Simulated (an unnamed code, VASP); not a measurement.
# BaSn2 in two plane-wave programs, part 2 of 2

Aim: how closely do two programs agree when they are given the same cell, functional and k mesh?  The cell comes out of the VASP series on this material, whose earlier steps may have relaxed, scaled or displaced it; both programs get it as it stands.

VASP 6.6.1 and the unnamed code.

So far: The structure; VASP: relaxation of cell and atoms, PBEsol, spin-orbit coupling.

## (3) the unnamed code: relaxation of cell and atoms, PBEsol, spin-orbit coupling

Level of this step: the unnamed code beside VASP: Kohn-Sham DFT, plane waves, PBEsol, spin-orbit coupling (unnamed code).

The unnamed code runs on its fully relativistic PAW (standard-fr) files.

The same cell, functional, mesh and smearing now go to the unnamed code, which takes its cutoff from its data sets.

The input, input.yaml:

```yaml
crystal:
  lattice:
    - [4.6909362867, 0.0, 0.0]
    - [-2.3454681433, 4.0624699918, 0.0]
    - [0.0, 0.0, 5.4441354648]
  atoms:
    - { symbol: Ba, position: [0.0, 0.0, 0.5] }
    - { symbol: Sn, position: [0.3333333333, 0.6666666667, 0.1033302865] }
    - { symbol: Sn, position: [0.6666666667, 0.3333333333, 0.8966697135] }
hamiltonian:
  xc: pbesol
  pseudopotentials: { kind: paw_fr }
magnetization:
  noncollinear: true
  spin_orbit: true
kpoints:
  mp_grid: { grid: [8, 8, 6] }
scf:
  occupations: { method: methfessel_paxton, width: 0.15 }
relax:
  f_tol: 0.01
  max_steps: 60
  cell: { stress_tol: 0.05 }
output:
  forces: true
  stress: true
```

The run is started by

```sh
dft run input.yaml --threads 4 --pin off --max-ram 9216MiB --backend cpu --events-out ev --progress --plain --runs-dir out
```

Numbers of over 12 decimals in the logs are rounded to 6 here.

The log of the run:

```text
Engine: dft, x86_64-unknown-linux-gnu
Pseudopotentials: kind: paw_fr
Pseudopotential: Ba, paw_fr, valence charge 10, recommended cutoff 420 eV (normal), Ba.paw#standard-fr
Pseudopotential: Sn, paw_fr, valence charge 14, recommended cutoff 420 eV (normal), Sn.paw#standard-fr
Functional definition: PBEsol
  exchange = pbesol_x
  correlation = pbesol_c
non-collinear run that drives no moment, with spin-orbit: no starting moment large enough to seed its density (crystal.atoms[].spin), no starting occupations that ask for one, no magnetisation constraint and no magnetic field, so the semilocal B_xc is pinned to zero
Crystal: 3 atoms, lattice volume = 103.748 Å³
Basis set: ecut = 420 eV, 2017 PW (Γ), exchange–correlation on 64×64×80 points (8 copies of the dense FFT grid, shifted against one another)
Bands: 46, of which v1, the nominal top of the filled ones, is band 38 counted from 1 (37 counted from 0)
Symmetry: 12 space group operations + 12 with time reversal
Magnetic group: BNS 164.86 (UNI 1316), of the structure as read, at distance tolerance 4.7e-5 Å
k-points: 50 of 384
Projection manifold: j_resolved (fully-relativistic pseudo-atomic orbitals)
Non-local potential: Ba, projectors of the file, l = 0: 3, l = 1: 4, l = 2: 4, l = 3: 4
Non-local potential: Sn, projectors of the file, l = 0: 2, l = 1: 4, l = 2: 4, l = 3: 4
PAW form: soft (Blöchl's): semilocal exchange-correlation on the pseudo side does not see the compensation charge
PAW frozen core: Ba, regenerated for the run's functional, and the local potential with it (the file was generated under x = pbe(κ = 0.804, μ = 0.219515), c = pbe(β = 0.066725))
PAW frozen core: Sn, regenerated for the run's functional, and the local potential with it (the file was generated under x = pbe(κ = 0.804, μ = 0.219515), c = pbe(β = 0.066725))
PAW one-centre angular grid: Ba, 194 points (default); XC on 64 Gauss nodes
PAW one-centre angular grid: Sn, 590 points (default); XC on 64 Gauss nodes
Initial density: superposition of atomic densities (chi_scale 0.1, normalization cell, long waves kept (reshape's long-wave potential 0.00 eV rms))
Initial wavefunctions: pseudopotential atomic-orbital guess
Functional: x = pbesol(κ = 0.804, μ = 0.123457), c = pbesol(β = 0.046)
SCF iter   1: F=—  HF=-17774.337602 eV  |F-HF|=—  |Δ(HF+E_count)|=         —  Δρ=3.42e-2  dr2=4.18e0  dr2_m=0.00e0 (ungated)  ethr=3.10e-3  |M|=0.00e0 ∫|m|=0.00e0 μB  |m|>n=0.0e0 m-floor=0.0e0 τ_xc=0.0e0  β_m=0.30  ⟨swp⟩=10.3  Hψ=6827  notcnv=0
preconditioner: auto → Kerker (q_TF=auto, 2.308 Å⁻¹)  [metal: Δε(μ)=0.021 eV  Ē_g=15.791 eV  σ=0.150 eV  W_gap=0.12  n_scr=20 (ndim 8)  ℏωp=21.9 eV  f_vac=0.000  D(μ)=0.46/eV (n_scr^D=0)]
spin=Noncollinear: Kerker preconditioning applied to the charge; magnetization (m_x, m_y, m_z) channels mix plain (no charge-response kernel on spin).
SCF iter   2: F=—  HF=-17773.727610 eV  |F-HF|=—  |Δ(HF+E_count)|=   6.10e-1  S|Δr|=    0.00e0  Δρ=2.52e-2  dr2=2.47e0  dr2_m=0.00e0 (ungated)  ethr=3.10e-3  |M|=0.00e0 ∫|m|=0.00e0 μB  |m|>n=0.0e0 m-floor=0.0e0 τ_xc=0.0e0  β_m=0.65  ⟨swp⟩=4.0  Hψ=2507  notcnv=0  defer=100
SCF iter   3: F=—  HF=-17772.989972 eV  |F-HF|=—  |Δ(HF+E_count)|=   7.38e-1  S|Δr|=    0.00e0  Δρ=5.61e-3  dr2=1.41e-1  dr2_m=0.00e0 (ungated)  ethr=3.10e-3  |M|=0.00e0 ∫|m|=0.00e0 μB  |m|>n=0.0e0 m-floor=0.0e0 τ_xc=0.0e0  β_m=0.74  ⟨swp⟩=5.6  Hψ=3114  notcnv=0  defer=100
SCF iter   4: F=—  HF=-17772.946162 eV  |F-HF|=—  |Δ(HF+E_count)|=   4.38e-2  S|Δr|=    0.00e0  Δρ=2.07e-3  dr2=9.94e-3  dr2_m=0.00e0 (ungated)  ethr=3.70e-4  |M|=0.00e0 ∫|m|=0.00e0 μB  |m|>n=0.0e0 m-floor=0.0e0 τ_xc=0.0e0  β_m=0.87  ⟨swp⟩=3.2  Hψ=1736  notcnv=0  defer=104
SCF iter   5: F=—  HF=-17772.944258 eV  |F-HF|=—  |Δ(HF+E_count)|=   1.90e-3  S|Δr|=    0.00e0  Δρ=5.77e-4  dr2=6.90e-4  dr2_m=0.00e0 (ungated)  ethr=2.62e-5  |M|=0.00e0 ∫|m|=0.00e0 μB  |m|>n=0.0e0 m-floor=0.0e0 τ_xc=0.0e0  β_m=0.94  ⟨swp⟩=2.0  Hψ=1423  notcnv=0  defer=104
SCF iter   6: F=—  HF=-17772.944164 eV  |F-HF|=—  |Δ(HF+E_count)|=   9.32e-5  S|Δr|=    0.00e0  Δρ=1.27e-4  dr2=3.35e-5  dr2_m=0.00e0 (ungated)  ethr=1.82e-6  |M|=0.00e0 ∫|m|=0.00e0 μB  |m|>n=0.0e0 m-floor=0.0e0 τ_xc=0.0e0  β_m=0.97  ⟨swp⟩=3.0  Hψ=2052  notcnv=0  defer=104
SCF iter   7: F=—  HF=-17772.944183 eV  |F-HF|=—  |Δ(HF+E_count)|=   1.84e-5  S|Δr|=    0.00e0  Δρ=5.42e-5  dr2=5.67e-6  dr2_m=0.00e0 (ungated)  ethr=8.80e-8  |M|=0.00e0 ∫|m|=0.00e0 μB  |m|>n=0.0e0 m-floor=0.0e0 τ_xc=0.0e0  β_m=0.98  ⟨swp⟩=2.0  Hψ=1953  notcnv=0  defer=104
SCF iter   8: F=—  HF=-17772.944183 eV  |F-HF|=—  |Δ(HF+E_count)|=   7.97e-9  S|Δr|=    0.00e0  Δρ=2.00e-5  dr2=8.39e-7  dr2_m=0.00e0 (ungated)  ethr=1.49e-8  |M|=0.00e0 ∫|m|=0.00e0 μB  |m|>n=0.0e0 m-floor=0.0e0 τ_xc=0.0e0  β_m=0.98  ⟨swp⟩=2.0  Hψ=1973  notcnv=0  defer=104
SCF iter   9: F=-17772.944183 eV  HF=-17772.944183 eV  |F-HF|=1.69e-8  |Δ(HF+E_count)|=   1.74e-7  S|Δr|=    0.00e0  Δρ=5.38e-6  dr2=6.91e-8  dr2_m=0.00e0 (ungated)  ethr=2.63e-10  |M|=0.00e0 ∫|m|=0.00e0 μB  |m|>n=0.0e0 m-floor=0.0e0 τ_xc=0.0e0  ⟨swp⟩=3.5  Hψ=5240  notcnv=0
SCF 1 converged in 9 iterations: F = -17772.944183 eV  dr2 = 6.91e-8
  greatest PAW one-centre occupation: 0.990 electrons in one spin orbital (limit 2), on the Sn atom at site 1 (counted from 0), in its partial waves of l = 2
relax step   1: F+E_penalty+E_count = -17772.94418274 eV  Δ(F+E_penalty+E_count) = +0.000e0 eV  max|allowed force component| = 2.645e-2 eV/Å  Δτ_max = 0.0000 Å  P = -0.297 GPa  Ω = 103.748 Å³  (9 SCF iters, dr2 threshold 1.00e-7 eV, accepted)
[...]
relax step   2: F+E_penalty+E_count = -17772.94507823 eV  Δ(F+E_penalty+E_count) = -8.955e-4 eV  max|allowed force component| = 2.258e-2 eV/Å  Δτ_max = 0.0074 Å  P = +0.015 GPa  Ω = 102.856 Å³  energy of the carried Pulay correction = +8.521e-5 eV  (4 SCF iters, dr2 threshold 2.32e-7 eV, accepted)
[...]
relax step   3: F+E_penalty+E_count = -17772.94521498 eV  Δ(F+E_penalty+E_count) = -1.367e-4 eV  max|allowed force component| = 3.230e-3 eV/Å  Δτ_max = 0.0032 Å  P = +0.005 GPa  Ω = 102.871 Å³  energy of the carried Pulay correction = +8.378e-5 eV  (4 SCF iters, dr2 threshold 3.19e-8 eV, accepted)
[...]
relax step   4: F+E_penalty+E_count = -17772.94513566 eV  Δ(F+E_penalty+E_count) = +7.933e-5 eV  max|allowed force component| = 3.228e-3 eV/Å  Δτ_max = 0.0000 Å  P = +0.005 GPa  Ω = 102.871 Å³  stress off target by 3.50e-2 GPa  SCF on the basis re-selected at this cell (its energy is not comparable with the rows above)  (6 SCF iters)
basis re-selected at this cell: Δ(F+E_penalty+E_count) = +7.933e-5 eV, ΔP = -0.000 GPa vs the last step (what re-selecting the basis moved, of the pressure what is left beyond the Pulay correction that the steps carried, after the strain that the cell walked since its last selection, with what the two solves' SCF thresholds leave and, on support functions, any second-order correction that the steps lacked; it is no m [...]
SCF converged after 6 iterations
Stability not checked: this state was not tested for a lower state beside it, because cold or Methfessel-Paxton smearing, or corrected tetrahedra, fill the levels in a way that the test cannot read (fill_not_monotonic; see scf.lower_state_search)
Magnetization: |M| = 0.0000 μB,  M = (+0.0000, +0.0000, +0.0000) μB
Absolute magnetization: 0.0000 μB (∫|m|)
  site 0: m = (+0.0000, +0.0000, +0.0000) μB, |m| = 0.0000 μB  (R = 1.42 Å)
  site 1: m = (+0.0000, +0.0000, +0.0000) μB, |m| = 0.0000 μB  (R = 1.21 Å)
  site 2: m = (+0.0000, +0.0000, +0.0000) μB, |m| = 0.0000 μB  (R = 1.21 Å)
Free energy (F): -17772.945136 eV
Harris-Foulkes:  -17772.945136 eV  (|F-HF|=0.00e0)
Internal energy: -17772.944957 eV  (E = F + TS)
E sigma→0 (E₀):  -17772.945091 eV
Entropy (-TS):   -0.000178 eV (-0.059 meV/atom)
Fermi energy:    9.327831 eV
--- Per-component energies (eV) ---
  E_band       = -252.897319
  E_kinetic    = 545.079045
  E_local      = -2516.291511  (includes V_loc(G=0)·N_el)
  E_nonlocal   = -2.247122
  E_hartree    = 1399.812080
  E_xc         = -926.325196
  E_vxc        = -330.336477  (∫ρ·V_xc dr)
  E_paw        = -13280.524962  (= ΣΔE_a)
  E_vpaw       = -748.725564  (= ΣTr[D̂ρ^β])
  E_aug_tail   = -0.000003  (compensation charges beyond the density's cutoff)
  E_ewald      = -2993.175805
  E_core_change = 0.728517  (= ΣΔE_core)
  E_smearing   = -0.000178  (= −TS)
  E_closure    = -0.000000  (closes the sum)
  Σ components = -17772.945136   (vs F -17772.945136, Δ=0.00e0)
--- Forces (eV/Å), atoms counted from 1 ---
  atom   1  Ba     0.00000000     0.00000000     0.00000000
  atom   2  Sn     0.00000000     0.00000000     0.00322809
  atom   3  Sn    -0.00000000    -0.00000000    -0.00322809
  max |Σ_I F_I| component: 1.16e-18 eV/Å
--- Stress (GPa, compression-positive) ---
        0.025627       0.000000      -0.000000
        0.000000       0.025627      -0.000000
       -0.000000      -0.000000      -0.034980
  P = ⅓ Tr σ = 0.0054 GPa (0.054 kbar)
--- Relaxed structure (3 steps of the walk, 3 accepted, 1 SCFs on fresh bases) ---
  F+E_penalty+E_count = -17772.94513566 eV   max|allowed force component| = 3.228e-3 eV/Å   (the final SCF, on the basis selected at the relaxed cell)
  cell:  # Å, volume = 102.8714 Å³
    - [4.679910, -2.8799634185117608e-11, 0]
    - [-2.339955, 4.052921, -1.8401594353811347e-18]
    - [0, -2.466006459923581e-18, 5.423614]
  atoms:
    - { symbol: Ba, position: [0, 0.0, 0.5] }
    - { symbol: Sn, position: [0.333333, 0.666667, 0.104089] }
    - { symbol: Sn, position: [0.666667, 0.333333, 0.895911] }
```

The job ended after 26 s (4 threads of Intel Xeon Platinum 8488C (Sapphire Rapids), shared host; peak memory 1 GiB).

## (4) Comparison

Known differences besides the PAW data sets themselves: spin-orbit coupling enters by fully relativistic files in the unnamed code and inside the spheres in VASP; both relaxations stop at a tolerance, which leaves soft axes loose, and VASP keeps its plane-wave basis; the cutoff is 420 eV in the unnamed code and 450 eV in VASP; the unnamed code makes its cores anew for this functional, VASP keeps those of its PBE data sets; the unnamed code adds a Pulay correction to the stress that steers its cell, VASP none. Total energies have different zeros and are not compared.

Compared:

```
                                         quantity  unnamed   VASP  difference
                                      volume (Å³)  102.87  103.69     -0.79 %
edge a after relaxation, in the typed setting (Å)   4.680   4.690     -0.21 %
edge c after relaxation, in the typed setting (Å)   5.424   5.444     -0.37 %
```

The walks stopped with 0.01 GPa left in the unnamed code and 0.01 GPa in VASP; each walk ends within a tolerance, so the volume difference is uncertain by about these residues over the bulk modulus, most in soft cells.

## (5) Outcome

| Property | Result |
| --- | --- |
| difference in volume (relaxation of cell and atoms, PBEsol, spin-orbit coupling) | -0.79 % |

**Reading.** The difference in volume is -0.79 % (relaxation of cell and atoms, PBEsol, spin-orbit coupling), within the 1.2 % picked in this series as the mark of a large difference, as far as the stopping tolerances let one tell. How closely two codes agree says nothing of how well the functional describes the real material.

[Lines on the potential files, build, host, timing and source positions are cut from VASP's logs without a mark.]

[Logs are printed without paths, hosts, clocks, repeated set-up lines and the standing remarks that a program may print on its own settings, such as how far it seeks lower states.]

[Hosts, paths, dates, database ids (printed as entryN), source tags and the programs' standing remarks are cut or masked in the printed files.]
